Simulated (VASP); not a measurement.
# SnClF (P4/nmm) in VASP: notebook, part 2 of 2

VASP 6.6.1. Earlier steps stand in the parts before.

### Step 3. Relaxation of cell and atoms, PBEsol

This run uses another cell than the first one, of 20.18 Å³/atom, 1.060 times its volume.

INCAR reads:

```
ALGO = Normal ; EDIFF = 1E-6
EDIFFG = -0.01 ; ENCUT = 600
GGA = PS ; IBRION = 2
ISIF = 3 ; ISMEAR = -1
LASPH = T ; LCHARG = F
LREAL = F ; LWAVE = F
NELM = 60 ; NSW = 60
PREC = Accurate ; SIGMA = 0.02
```

KPOINTS reads:

```
k-points
0
Gamma
  6 6 3
```

POSCAR reads:

```
SnClF
1.0
    4.0549780000      0.0000000000      0.0000000000
    0.0000000000      4.0549780000      0.0000000000
    0.0000000000      0.0000000000      7.3638700000
Sn Cl F
2 2 2
Direct
    0.0000000000      0.5000000000      0.7963900000
    0.5000000000      0.0000000000      0.2036100000
    0.5000000000      0.0000000000      0.6506330000
    0.0000000000      0.5000000000      0.3493670000
    0.5000000000      0.5000000000      0.0000000000
    0.0000000000      0.0000000000      0.0000000000
```

Potentials or basis: VASP PAW PBE potentials, release 64 (Sn_d, Cl, F).

Launch:

```bash
$ cat potpaw_PBE.64/Sn_d/POTCAR potpaw_PBE.64/Cl/POTCAR potpaw_PBE.64/F/POTCAR > POTCAR
$ mpirun -np 1 vasp_std > vasp.out
```

OUTCAR:

```text
EDIFF = 1E-6
   EDIFFG = -0.01
   ENCUT = 600
   GGA = PS
   IBRION = 2
   ISIF = 3
   ISMEAR = -1
   LASPH = T
   LREAL = F
   NELM = 60
   NSW = 60
   PREC = Accurate

 ion  position               nearest neighbor table
   1  0.000  0.500  0.796-   5 2.52   6 2.52   6 2.52   5 2.52   3 3.06   3 3.06   3 3.06   3 3.06

   2  0.500  0.000  0.204-   5 2.52   6 2.52   5 2.52   6 2.52   4 3.06   4 3.06   4 3.06   4 3.06

   3  0.500  0.000  0.651-   1 3.06   1 3.06   1 3.06   1 3.06
   4  0.000  0.500  0.349-   2 3.06   2 3.06   2 3.06   2 3.06
   5  0.500  0.500  0.000-   1 2.52   2 2.52   2 2.52   1 2.52
   6  0.000  0.000  0.000-   1 2.52   2 2.52   1 2.52   2 2.52

  LATTYP: Found a simple tetragonal cell.
 ALAT       =     4.0549780000
 C/A-ratio  =     1.8160073865

  Lattice vectors:

 A1 = (   4.0549780000,   0.0000000000,   0.0000000000)
 A2 = (   0.0000000000,   4.0549780000,   0.0000000000)
 A3 = (   0.0000000000,   0.0000000000,   7.3638700000)

Analysis of symmetry for initial positions (statically):
=====================================================================
 Subroutine PRICEL returns:
 Original cell was already a primitive cell.

 Routine SETGRP: Setting up the symmetry group for a
 simple tetragonal supercell.

 Subroutine GETGRP returns: Found 16 space group operations
 (whereof  8 operations were pure point group operations)
 out of a pool of 16 trial point group operations.

The static configuration has the point symmetry D_2d.
[... 150 lines left out ...]
 non-spin polarized calculation
  energy-cutoff  :      600.00
  volume of cell :      121.08
 maximum number of plane-waves:      4080
   NGX = 17   NGY = 17   NGZ = 29

--------------------------------------- Ionic step        1  -------------------------------------------

 number of electron      56.0000045 magnetization

 Free energy of the ion-electron system (eV)
  ---------------------------------------------------
  ext. energy  EPLUGINS =         0.00000000
  ---------------------------------------------------
  free energy    TOTEN  =       -26.09264030 eV

  energy without entropy =      -26.09264030  energy(sigma->0) =      -26.09264030

 E-fermi :   3.7465     XC(G=0):  -9.8164

 val. band max:        3.2637462439   @ k =   0.5000   0.0000   0.0000
 cond. band min:       5.9691105477   @ k =   0.0000   0.0000   0.3333
 fundamental gap:      2.7053643038
 Fermi energy:         3.7464698822

 k-point     1 :       0.0000    0.0000    0.0000
  band No.  band energies     occupation
      1     -18.9691      2.00000
      2     -18.5788      2.00000
      3     -16.9927      2.00000
      4     -16.9918      2.00000
      5     -16.9857      2.00000
      6     -16.9845      2.00000
[... 988 lines left out ...]
--------------------------------------- Ionic step        8  -------------------------------------------

 number of electron      55.9999978 magnetization

 Free energy of the ion-electron system (eV)
  ---------------------------------------------------
  ext. energy  EPLUGINS =         0.00000000
  ---------------------------------------------------
  free energy    TOTEN  =       -26.17251876 eV

  energy without entropy =      -26.17251876  energy(sigma->0) =      -26.17251876

 E-fermi :   4.5613     XC(G=0): -10.1124

 val. band max:        4.1030187343   @ k =   0.5000   0.0000   0.0000
 cond. band min:       6.6702020415   @ k =   0.0000   0.0000   0.3333
 fundamental gap:      2.5671833071
 Fermi energy:         4.5612686334

 k-point     1 :       0.0000    0.0000    0.0000
  band No.  band energies     occupation
      1     -18.6605      2.00000
      2     -18.1809      2.00000
      3     -16.2410      2.00000
      4     -16.2366      2.00000
      5     -16.2289      2.00000
      6     -16.2289      2.00000
[... 742 lines left out ...]
  FREE ENERGIE OF THE ION-ELECTRON SYSTEM (eV)
  ---------------------------------------------------
  free  energy   TOTEN  =       -26.1725187579 eV

  energy  without entropy=      -26.1725187579  energy(sigma->0) =      -26.17251876

 reached required accuracy - stopping structural energy minimisation
```

CONTCAR:

```text
SnClF
   1.00000000000000
     3.9709407073455361   -0.0000000000000000   -0.0000000000000000
    -0.0000000000000000    3.9709407073455361    0.0000000000000000
    -0.0000000000000000    0.0000000000000000    7.2333329977860865
  Sn              Cl              F
     2     2     2
Direct
     0.0000000000000000    0.5000000000000000    0.7954378759963573
     0.5000000000000000    0.0000000000000000    0.2045621240036427
     0.5000000000000000    0.0000000000000000    0.6510716793179672
     0.0000000000000000    0.5000000000000000    0.3489283206820329
     0.5000000000000000    0.5000000000000000    0.0000000000000000
     1.0000000000000000    1.0000000000000000    0.0000000000000000

  0.00000000E+00  0.00000000E+00  0.00000000E+00
  0.00000000E+00  0.00000000E+00  0.00000000E+00
  0.00000000E+00  0.00000000E+00  0.00000000E+00
  0.00000000E+00  0.00000000E+00  0.00000000E+00
  0.00000000E+00  0.00000000E+00  0.00000000E+00
  0.00000000E+00  0.00000000E+00  0.00000000E+00
```

It took 8.2 min on 1 thread of AMD EPYC 7R13, shared host; peak memory 0.27 GiB.

What came out:

```yaml
Free_energy: -26.1725 eV
Relaxed_volume: 19.01 Å³/atom
Relaxed_cell: a = 3.971 Å, b = 3.971 Å, c = 7.233 Å, α = 90.00°, β = 90.00°, γ = 90.00°
Space_group_after_relaxing_to_0.05_Å: P4/nmm (No. 129)
Energy_gained_by_relaxing: 13.3 meV/atom
Ionic_steps: 8
Pressure_after_relaxing: -0.1 GPa
Largest_force_after_relaxing: 0.008 eV/Å
Band_gap_on_the_k_mesh: 2.57 eV, indirect (least direct gap 2.98 eV)
```

Forces in eV/Å, atoms in the order of the input:
```
Sn   0.000  0.000  0.002
Sn   0.000  0.000 -0.002
Cl   0.000  0.000 -0.008
Cl   0.000  0.000  0.008
F    0.000  0.000  0.000
F    0.000  0.000  0.000
```

Step by step:
```
step  energy change (eV)  largest force (eV/Å)  pressure (GPa)  volume (Å³)
   1              0.0000                0.1835           -3.45       121.08
   2             -0.0769                0.1636            0.42       113.63
   3             -0.0780                0.1233           -0.04       114.38
   4             -0.0792                0.0711           -0.03       114.24
   5             -0.0798                0.0128           -0.01       114.05
   6             -0.0798                0.0132            0.00       114.06
   7             -0.0798                0.0104           -0.02       114.06
   8             -0.0799                0.0076           -0.05       114.06
```

Final structure:
```
Sn Cl F
1.0
     3.97094    0.00000    0.00000
     0.00000    3.97094    0.00000
     0.00000    0.00000    7.23333
Sn Cl F
2 2 2
Direct
  0.00000 0.50000 0.79544
  0.50000 0.00000 0.20456
  0.50000 0.00000 0.65107
  0.00000 0.50000 0.34893
  0.50000 0.50000 0.00000
  0.00000 0.00000 0.00000
```

Caveat: the PAW data sets were made with another functional, which shifts forces and pressure a little; spin-orbit coupling is left out, which moves the levels of the heavy elements. A hybrid or GW would open this gap; PBEsol tends to underestimate it.
